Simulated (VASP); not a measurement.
# KRbBr2: structure and properties in VASP, part 3 of 3

Wanted: the relaxed cell of KRbBr2 and its properties. The cell is invented: it takes the structure of a Materials Project entry for KRbCl2 (space group 166 there), with some of its atoms replaced by other elements, volume scaled by an estimate. It may not be a known or stable phase.

VASP 6.6.1; PBEsol; plane waves and PAW (Rb_sv, Br, K_sv); invented cell.

So far, gap on the k-mesh (eV): step 2 (rough relaxation of the start cell) 4.26. The relaxed cell has a = 4.733, c = 23.256 Å (conventional setting).

## (5) Bands along the symmetry lines (PBEsol)

The mesh alone shows little of the dispersion and can miss band extrema, so KPOINTS_OPT adds a path through the symmetry points after the self-consistent cycle.

File INCAR:

```
SYSTEM = KRbBr2
PREC = Accurate
ENCUT = 400
EDIFF = 1E-06
NELM = 100
ISMEAR = 0
SIGMA = 0.05
LREAL = .FALSE.
ALGO = Normal
GGA = PS
NBANDS = 30
LORBIT = 11
LWAVE = .FALSE.
LCHARG = .FALSE.
KPAR = 2
```

File POSCAR:

```
KRbBr2
1.0
    2.3665265569      1.3663149057      7.7519669447
   -2.3665265569      1.3663149057      7.7519669447
    0.0000000000     -2.7326298115      7.7519669447
Rb Br K
1 2 1
Direct
    0.5000000000      0.5000000000      0.5000000000
    0.7459465853      0.7459465853      0.7459465853
    0.2540534147      0.2540534147      0.2540534147
    0.0000000000      0.0000000000      0.0000000000
```

File KPOINTS:

```
Automatic mesh
0
Gamma
6 6 6
0 0 0
```

File KPOINTS_OPT:

```
Line mode
16
Line-mode
Reciprocal
  0.00000000   0.00000000   0.00000000 GAMMA
  0.50000000   0.00000000   0.00000000 L

  0.50000000   0.00000000   0.00000000 L
  0.50000000   0.18737697  -0.18737697 B1

  0.81262303   0.50000000   0.18737697 B
  0.50000000   0.50000000   0.50000000 Z

  0.50000000   0.50000000   0.50000000 Z
  0.00000000   0.00000000   0.00000000 GAMMA

  0.00000000   0.00000000   0.00000000 GAMMA
  0.34368849   0.00000000  -0.34368849 X

  0.65631151   0.34368849   0.00000000 Q
  0.50000000   0.50000000   0.00000000 F

  0.50000000   0.50000000   0.00000000 F
  0.65631151   0.65631151   0.18737697 P1

  0.65631151   0.65631151   0.18737697 P1
  0.50000000   0.50000000   0.50000000 Z

  0.50000000   0.00000000   0.00000000 L
  0.81262303   0.34368849   0.34368849 P
```

Potentials, in the order of the species: Rb_sv, Br and K_sv (PBE family, release 64).

Started as:

```sh
mpirun -np 2 vasp_std
```

The program printed:

```text
[... set-up lines as in an earlier step ...]
 entering main loop
       N       E                     dE             d eps       ncg     rms          rms(c)
DAV:   1     0.177820353088E+03    0.17782E+03   -0.11413E+04  1920   0.752E+02
DAV:   2     0.699323627086E+00   -0.17712E+03   -0.16770E+03  2420   0.197E+02
DAV:   3    -0.128832352664E+02   -0.13583E+02   -0.13512E+02  2970   0.495E+01
DAV:   4    -0.131711050750E+02   -0.28787E+00   -0.28731E+00  2832   0.638E+00
DAV:   5    -0.131749026601E+02   -0.37976E-02   -0.37974E-02  2708   0.641E-01    0.419E+00
DAV:   6    -0.128173711126E+02    0.35753E+00   -0.41005E-01  2438   0.226E+00    0.297E+00
DAV:   7    -0.127891187609E+02    0.28252E-01   -0.22935E-01  2536   0.176E+00    0.140E+00
DAV:   8    -0.128045827857E+02   -0.15464E-01   -0.35108E-02  2500   0.747E-01    0.197E-01
DAV:   9    -0.128049419187E+02   -0.35913E-03   -0.96453E-04  2668   0.135E-01    0.108E-01
DAV:  10    -0.128060554137E+02   -0.11135E-02   -0.14096E-03  2202   0.141E-01    0.254E-02
DAV:  11    -0.128060837032E+02   -0.28289E-04   -0.40344E-05  3002   0.257E-02    0.113E-02
DAV:  12    -0.128060945596E+02   -0.10856E-04   -0.10397E-05  2238   0.150E-02    0.345E-03
DAV:  13    -0.128060960790E+02   -0.15194E-05   -0.80116E-07  2252   0.371E-03    0.187E-03
DAV:  14    -0.128060969021E+02   -0.82310E-06   -0.10191E-06  1982   0.406E-03
   1 F= -.12806097E+02 E0= -.12806097E+02  d E =-.460978E-20
 Start KPOINTS_OPT (optional k-point list driver)
k-point batch [1-32\144]
       N       E                     dE             ncg
DAV:   1    -0.475972865672E+04   -0.22366E+05     1920
DAV:   2    -0.102166515245E+05   -0.54569E+04     2426
DAV:   3    -0.106506496649E+05   -0.43400E+03     3072
DAV:   4    -0.106604436491E+05   -0.97940E+01     2832
DAV:   5    -0.106605674595E+05   -0.12381E+00     2746
DAV:   6    -0.106605684970E+05   -0.10375E-02     2752
DAV:   7    -0.106605685259E+05   -0.28966E-04     2808
DAV:   8    -0.106605685262E+05   -0.27386E-06     2006
[...]
k-point batch [129-144\144]
       N       E                     dE             ncg
DAV:   1     0.435978238474E+04   -0.14023E+05      960
DAV:   2     0.164390535684E+04   -0.27159E+04     1178
DAV:   3     0.142643879160E+04   -0.21747E+03     1528
DAV:   4     0.142133778444E+04   -0.51010E+01     1444
DAV:   5     0.142127301606E+04   -0.64768E-01     1418
DAV:   6     0.142127252953E+04   -0.48653E-03     1420
DAV:   7     0.142127251872E+04   -0.10811E-04     1394
DAV:   8     0.142127251863E+04   -0.90428E-07     1036
```

Elapsed: 15 min, on 2 MPI ranks of AMD EPYC 7571, shared host; peak memory 0.95 GiB.

OUTCAR, selected parts (step 5):

```text
   k-points           NKPTS =     32   k-points in BZ     NKDIM =     32   number of bands    NBANDS=     30

   NELECT =      32.0000    total number of electrons

 E-fermi :  -1.4655

 k-point     2 :       0.1667    0.0000    0.0000
  band No.  band energies     occupation
    ...
     12      -2.1833      2.00000
     13      -2.1410      2.00000
     14      -2.1219      2.00000
     15      -1.8534      2.00000
     16      -1.8425      2.00000
     17       3.0790      0.00000
     18       4.9367      0.00000
     19       5.2493      0.00000
     20       5.7020      0.00000
     21       6.0158      0.00000
    ...

  Total        0.0013389      0.0013389     -0.0087416      0.0000000      0.0000000      0.0000000
  in kB        0.0142636      0.0142636     -0.0931272      0.0000000      0.0000000      0.0000000
  external PRESSURE =      -0.0215333 kB  Pullay stress =       0.0000000 kB

 POSITION                                       TOTAL-FORCE (eV/Angst)
 -----------------------------------------------------------------------------------
      0.00000     -0.00000     11.62795         0.000000      0.000000     -0.000000
      0.00000     -0.00000     17.34766         0.000000     -0.000000      0.009465
      0.00000     -0.00000      5.90824         0.000000      0.000000     -0.009465
      0.00000      0.00000      0.00000         0.000000      0.000000     -0.000000
 -----------------------------------------------------------------------------------
    total drift:                                0.000000      0.000000      0.000000

  FREE ENERGIE OF THE ION-ELECTRON SYSTEM (eV)
  ---------------------------------------------------
  free  energy   TOTEN  =       -12.8060969021 eV

  energy  without entropy=      -12.8060969021  energy(sigma->0) =      -12.80609690

[... 10 parts as in an earlier step ...]

[... 6 further parts left out ...]
```

Spin-orbit coupling is off here; it would split degenerate levels, and it lifts a valence top of Br p states by about 0.1 eV.

This step gave:

- bands: 30
- Fermi energy: -1.466 eV
- pressure: -0.002153 GPa
- least gap on mesh and path: 4.255 eV
- least direct gap on mesh and path: 4.255 eV

Electronic bands along the path, in eV, zero at the valence-band top; v1 is the highest filled band, c1 the lowest empty one:

```
          point     v4     v3     v2     v1    c1    c2    c3    c4
              Γ  -0.37  -0.01  -0.01   0.00  4.26  6.56  7.18  7.35
0.47 of the way  -0.45  -0.36  -0.14  -0.12  5.30  6.64  7.00  7.55
              L  -0.50  -0.36  -0.33  -0.25  6.24  6.60  7.20  7.52
0.47 of the way  -0.46  -0.42  -0.36  -0.33  6.66  6.97  7.21  7.36
             B1  -0.55  -0.47  -0.35  -0.30  6.66  6.75  7.65  7.73
      jump to B  -0.55  -0.47  -0.35  -0.30  6.66  6.75  7.65  7.73
0.53 of the way  -0.29  -0.28  -0.23  -0.19  6.11  6.29  6.52  6.57
              Z  -0.21  -0.21  -0.18  -0.18  5.47  5.62  6.86  7.56
0.47 of the way  -0.31  -0.24  -0.07  -0.07  4.70  6.28  7.00  7.56
              Γ  -0.37  -0.01  -0.01   0.00  4.26  6.56  7.18  7.35
0.47 of the way  -0.46  -0.38  -0.23  -0.16  5.63  6.81  7.18  7.29
              X  -0.55  -0.47  -0.37  -0.31  6.64  6.96  7.38  7.91
      jump to Q  -0.55  -0.47  -0.37  -0.31  6.64  6.96  7.38  7.91
0.47 of the way  -0.46  -0.42  -0.34  -0.25  5.93  6.74  7.55  7.75
              F  -0.37  -0.36  -0.24  -0.23  5.57  6.59  7.08  7.93
0.53 of the way  -0.37  -0.37  -0.24  -0.23  5.60  6.61  7.06  7.91
             P1  -0.38  -0.37  -0.25  -0.23  5.66  6.66  7.02  7.85
0.47 of the way  -0.31  -0.25  -0.20  -0.18  6.06  6.09  6.35  7.10
              Z  -0.21  -0.21  -0.18  -0.18  5.47  5.62  6.86  7.56
      jump to L  -0.50  -0.36  -0.33  -0.25  6.24  6.60  7.20  7.52
0.53 of the way  -0.43  -0.36  -0.31  -0.24  5.93  6.71  7.13  7.65
              P  -0.38  -0.37  -0.25  -0.23  5.66  6.66  7.02  7.85
```

Of the projections kept (Rb, Br, K), the largest for each band there; the rest of the weight can lie on other orbitals:

```
point       v4       v3       v2       v1       c1       c2       c3       c4
    Γ  Br 0.98  Br 0.98  Br 0.98  Br 0.98  Br 0.55  Br 0.47  Rb 0.57  Rb 0.45
    L  Br 0.97  Br 0.97  Br 0.95  Br 0.97  Rb 0.60   K 0.59  Br 0.56  Br 0.56
   B1  Br 0.95  Br 0.95  Br 0.97  Br 0.96  Br 0.39  Br 0.40  Br 0.51  Br 0.51
    B  Br 0.95  Br 0.95  Br 0.97  Br 0.96  Br 0.39  Br 0.40  Br 0.51  Br 0.51
    Z  Br 0.98  Br 0.98  Br 0.98  Br 0.98  Br 0.65  Br 0.61  Rb 0.61   K 0.64
    Γ  Br 0.98  Br 0.98  Br 0.98  Br 0.98  Br 0.55  Br 0.47  Rb 0.57  Rb 0.45
```

The path finds the gap of the mesh within 0.02 eV, so the mesh comes close to both band edges.

## (6) Density of states (PBEsol)

A density of states needs more k-points than a total energy; ISMEAR = -5 takes tetrahedra, and LORBIT projects the states on the PAW spheres. The mesh is finer than in the run before.

Changes to INCAR since step 5:

```diff
@@ -5,3 +5,3 @@
 NELM = 100
-ISMEAR = 0
+ISMEAR = -5
 SIGMA = 0.05
@@ -15 +15,2 @@
 KPAR = 2
+NEDOS = 2001
```

POSCAR is that of step 5.

File KPOINTS:

```
Automatic mesh
0
Gamma
8 8 8
0 0 0
```

Started as:

```sh
mpirun -np 2 vasp_std
```

The program printed:

```text
[... set-up lines as in an earlier step ...]
 entering main loop
       N       E                     dE             d eps       ncg     rms          rms(c)
DAV:   1     0.178811834160E+03    0.17881E+03   -0.11418E+04  3908   0.751E+02
DAV:   2     0.112393904254E+01   -0.17769E+03   -0.16810E+03  4940   0.196E+02
DAV:   3    -0.128935724318E+02   -0.14018E+02   -0.13949E+02  6034   0.500E+01
DAV:   4    -0.131711490946E+02   -0.27758E+00   -0.27703E+00  5764   0.635E+00
DAV:   5    -0.131749017230E+02   -0.37526E-02   -0.37524E-02  5514   0.650E-01    0.419E+00
DAV:   6    -0.128173722133E+02    0.35753E+00   -0.40941E-01  4904   0.226E+00    0.297E+00
DAV:   7    -0.127891935689E+02    0.28179E-01   -0.22992E-01  5104   0.176E+00    0.140E+00
DAV:   8    -0.128046274223E+02   -0.15434E-01   -0.34690E-02  5096   0.748E-01    0.201E-01
DAV:   9    -0.128049455288E+02   -0.31811E-03   -0.95535E-04  5424   0.135E-01    0.109E-01
DAV:  10    -0.128060614158E+02   -0.11159E-02   -0.14273E-03  4524   0.142E-01    0.258E-02
DAV:  11    -0.128060901221E+02   -0.28706E-04   -0.41585E-05  6026   0.264E-02    0.113E-02
DAV:  12    -0.128061008590E+02   -0.10737E-04   -0.10389E-05  4554   0.150E-02    0.348E-03
DAV:  13    -0.128061023288E+02   -0.14697E-05   -0.75959E-07  4476   0.363E-03    0.188E-03
DAV:  14    -0.128061031700E+02   -0.84122E-06   -0.10569E-06  4016   0.412E-03
   1 F= -.12806103E+02 E0= -.12806103E+02  d E =0.000000E+00
```

Elapsed: 9.1 min, on 2 MPI ranks; peak memory 0.96 GiB.

Parts of OUTCAR (step 6):

```text
   k-points           NKPTS =     65   k-points in BZ     NKDIM =     65   number of bands    NBANDS=     30

   NELECT =      32.0000    total number of electrons

 E-fermi :  -1.7701

 k-point     1 :       0.0000    0.0000    0.0000
  band No.  band energies     occupation
    ...
     12      -2.1424      2.00000
     13      -2.1424      2.00000
     14      -1.7804      2.00000
     15      -1.7804      2.00000
     16      -1.7749      2.00000
     17       2.4806      0.00000
     18       4.7892      0.00000
     19       5.4006      0.00000
     20       5.5775      0.00000
     21       5.5775      0.00000
    ...

  Total        0.0011692      0.0011692     -0.0087395      0.0000000      0.0000000      0.0000000
  in kB        0.0124557      0.0124558     -0.0931046      0.0000000      0.0000000      0.0000000
  external PRESSURE =      -0.0227310 kB  Pullay stress =       0.0000000 kB

 POSITION                                       TOTAL-FORCE (eV/Angst)
 -----------------------------------------------------------------------------------
      0.00000     -0.00000     11.62795         0.000000      0.000000      0.000000
      0.00000     -0.00000     17.34766        -0.000000     -0.000000      0.009467
      0.00000     -0.00000      5.90824        -0.000000      0.000000     -0.009467
      0.00000      0.00000      0.00000        -0.000000      0.000000      0.000000
 -----------------------------------------------------------------------------------
    total drift:                                0.000000      0.000000      0.000000

  FREE ENERGIE OF THE ION-ELECTRON SYSTEM (eV)
  ---------------------------------------------------
  free  energy   TOTEN  =       -12.8061031700 eV

  energy  without entropy=      -12.8061031700  energy(sigma->0) =      -12.80610317

[... 8 parts as in an earlier step ...]

[... 8 further parts left out ...]
```

This step gave:

| Property | Result |
| --- | --- |
| irreducible k-points | 65 |
| Fermi energy | -1.770 eV |
| pressure | -0.002273 GPa |

The density of states has structure finer than the step of the table below, so its rows give means over 1 eV, whole bins alone (the curve runs from -12.0 to 8.19 eV). Peaks (eV: height): total -11.1: 56.4, -11.0: 36.1, -8.5: 56.5, -0.3: 32.1; Br p -0.9: 8.88, -0.7: 5.29, -0.3: 18.2; Rb d -0.3: 0.0967, 6.6: 0.321, 7.1: 0.353, 7.4: 0.399; K d -0.3: 0.105, 7.1: 0.415, 7.6: 0.303; Rb p -8.5: 49.2.

States under -12.0 eV and over 8.2 eV are left out; flat bands give spikes narrower than the energy grid, so sums over such rows miss the true count of states. Table of density of states by energy, zero at the valence-band top; means over each step; values in states/eV/cell:

```
energy (eV)    total     Br p     Rb d      K d     Rb p     Br s      K p
        -11     5.97  0.00453   2.2e-5   1.1e-5  0.00382    0.224     5.26
        -10        0        0        0        0        0        0        0
         -9     3.44  0.00945   2.9e-6   1.5e-5     2.98   0.0228  0.00154
         -8     2.42  0.00488   2.7e-6   5.3e-6     2.11   0.0190   5.0e-4
         -7        0        0        0        0        0        0        0
         -6        0        0        0        0        0        0        0
         -5        0        0        0        0        0        0        0
         -4        0        0        0        0        0        0        0
         -3        0        0        0        0        0        0        0
         -2        0        0        0        0        0        0        0
         -1     4.37     2.21  0.00694  0.00533   0.0338  0.00275   0.0249
          0     7.98     4.52   0.0181   0.0191   0.0721   6.4e-4   0.0379
          1        0        0        0        0        0        0        0
          2        0        0        0        0        0        0        0
          3        0        0        0        0        0        0        0
          4  0.00898   2.1e-4        0        0        0   7.5e-4        0
          5    0.311   0.0170   8.0e-4   8.4e-4  0.00224   0.0228  0.00186
          6     2.25   0.0885    0.112   0.0666   0.0207   0.0596   0.0165
          7     4.43    0.262    0.243    0.195   0.0422   0.0802   0.0361
```

The gap on this mesh is 4.26 eV. In the top eV of the valence band the largest shares in the PAW spheres are Br p 55 %. The rest lies in smaller channels or between the spheres.

## (7) Elastic constants (PBEsol)

IBRION = 6 with ISIF = 3 strains the cell both ways at fixed fractional positions, and adds the ions' share afterwards from the force constants. Stress converges slowly with the basis, so the cutoff is raised.

File INCAR:

```
SYSTEM = KRbBr2
PREC = Accurate
ENCUT = 500
EDIFF = 1E-07
NELM = 100
ISMEAR = 0
SIGMA = 0.05
LREAL = .FALSE.
ALGO = Normal
GGA = PS
NBANDS = 22
LORBIT = 11
LWAVE = .FALSE.
LCHARG = .FALSE.
KPAR = 2
IBRION = 6
NFREE = 2
POTIM = 0.015
ISIF = 3
NSW = 1
```

POSCAR is that of step 6.

File KPOINTS:

```
Automatic mesh
0
Gamma
6 6 6
0 0 0
```

Started as:

```sh
mpirun -np 2 vasp_std
```

The program printed:

```text
[... set-up lines as in an earlier step ...]
 entering main loop
       N       E                     dE             d eps       ncg     rms          rms(c)
DAV:   1     0.213903219940E+03    0.21390E+03   -0.13347E+04  1408   0.122E+03
DAV:   2     0.375361561821E+01   -0.21015E+03   -0.20042E+03  1936   0.265E+02
DAV:   3    -0.128079145791E+02   -0.16562E+02   -0.16504E+02  2232   0.705E+01
DAV:   4    -0.131669878255E+02   -0.35907E+00   -0.35847E+00  2042   0.100E+01
[...]
DAV:  13    -0.128067359645E+02   -0.21164E-05   -0.21680E-06  2048   0.725E-03    0.235E-03
DAV:  14    -0.128067364804E+02   -0.51587E-06   -0.76692E-07  1720   0.494E-03    0.732E-04
DAV:  15    -0.128067364077E+02    0.72618E-07   -0.60045E-08  1280   0.156E-03
   1 F= -.12806736E+02 E0= -.12806736E+02  d E =-.505929E-21
[... from here on, the cycles between the ionic steps are left out ...]
   2 F= -.12804548E+02 E0= -.12804548E+02  d E =-.755690E-18
   3 F= -.12803794E+02 E0= -.12803794E+02  d E =-.275561E-13
   4 F= -.12804566E+02 E0= -.12804566E+02  d E =-.113897E-17
   5 F= -.12803806E+02 E0= -.12803806E+02  d E =-.554134E-14
   6 F= -.12804724E+02 E0= -.12804724E+02  d E =-.521088E-18
   7 F= -.12804312E+02 E0= -.12804312E+02  d E =-.628468E-12
 Finite differences progress:
  Degree of freedom:   3/ 12
  Displacement:        2/  2
  Total:               6/ 24
[...]
N       E                     dE             d eps       ncg     rms          rms(c)
DAV:   1    -0.128743762494E+02   -0.70065E-01   -0.32280E+00  5552   0.109E+01    0.144E+00
DAV:   2    -0.128242873777E+02    0.50089E-01   -0.86250E-02  6814   0.182E+00    0.718E-01
DAV:   3    -0.128060994096E+02    0.18188E-01   -0.47957E-02  7496   0.127E+00    0.378E-01
DAV:   4    -0.128060670501E+02    0.32360E-04   -0.20108E-03  6688   0.231E-01    0.159E-01
 hard stop encountered!  aborting job ...
 -----------------------------------------------------------------------------
|                                                                             |
|           W    W    AA    RRRRR   N    N  II  N    N   GGGG   !!!           |
|           W    W   A  A   R    R  NN   N  II  NN   N  G    G  !!!           |
|           W    W  A    A  R    R  N N  N  II  N N  N  G       !!!           |
|           W WW W  AAAAAA  RRRRR   N  N N  II  N  N N  G  GGG   !            |
|           WW  WW  A    A  R   R   N   NN  II  N   NN  G    G                |
|           W    W  A    A  R    R  N    N  II  N    N   GGGG   !!!           |
|                                                                             |
|     The electronic self-consistency was not achieved in the given           |
|     number of steps (NELM). The forces and other quantities evaluated       |
|     might not be reliable so examine the results carefully. If you find     |
|     spurious results, we suggest increasing NELM, if you were close to      |
|     convergence or switching to a different ALGO or adjusting the           |
|     density mixing parameters otherwise.                                    |
|                                                                             |
 -----------------------------------------------------------------------------

 soft stop encountered!  aborting job ...
```

The job ended after 52 min (2 MPI ranks).

The run was stopped at its time limit, by a STOPCAR file.

More ranks or a longer limit would be the way on.

## (8) Outcome

- relaxed volume: 37.60 Å³/atom
- relaxed conventional cell a, b, c: 4.733, 4.733, 23.256 Å; angles 90.0, 90.0, 120.0°
- space group after relaxing, within 0.02 Å: R-3m (No. 166)
- band gap: 4.26 eV, direct
- gap among the points of the DOS mesh alone, an upper bound: 4.26 eV

**Reading.** With PBEsol, KRbBr2 relaxes to 37.60 Å³/atom in space group R-3m (held by the symmetry of the run) and has a direct gap of 4.26 eV. Not obtained: elastic constants (PBEsol), because the run hit its time limit. Bands along the symmetry lines (PBEsol): On this path the gap is direct, 4.26 eV, with the valence top at Γ and the conduction bottom at Γ. Semilocal functionals usually underestimate gaps. Spin-orbit coupling is left out; it would split some degenerate bands. No search among competing phases was made. All values are for a static lattice at zero temperature.

[Lines on the potential files, build, host, timing and source positions are cut from VASP's logs without a mark.]

[Logs are printed without paths, hosts, clocks, repeated set-up lines and the standing remarks that a program may print on its own settings, such as how far it seeks lower states.]

[Hosts, paths, dates, database ids (printed as entryN), source tags and the programs' standing remarks are cut or masked in the printed files.]

[A measured line is paired with the nearest computed mode of its activity, which favours agreement.]

[In band tables of VASP the shares of atoms and orbitals are scaled to a sum of 1 inside the atoms' spheres.]
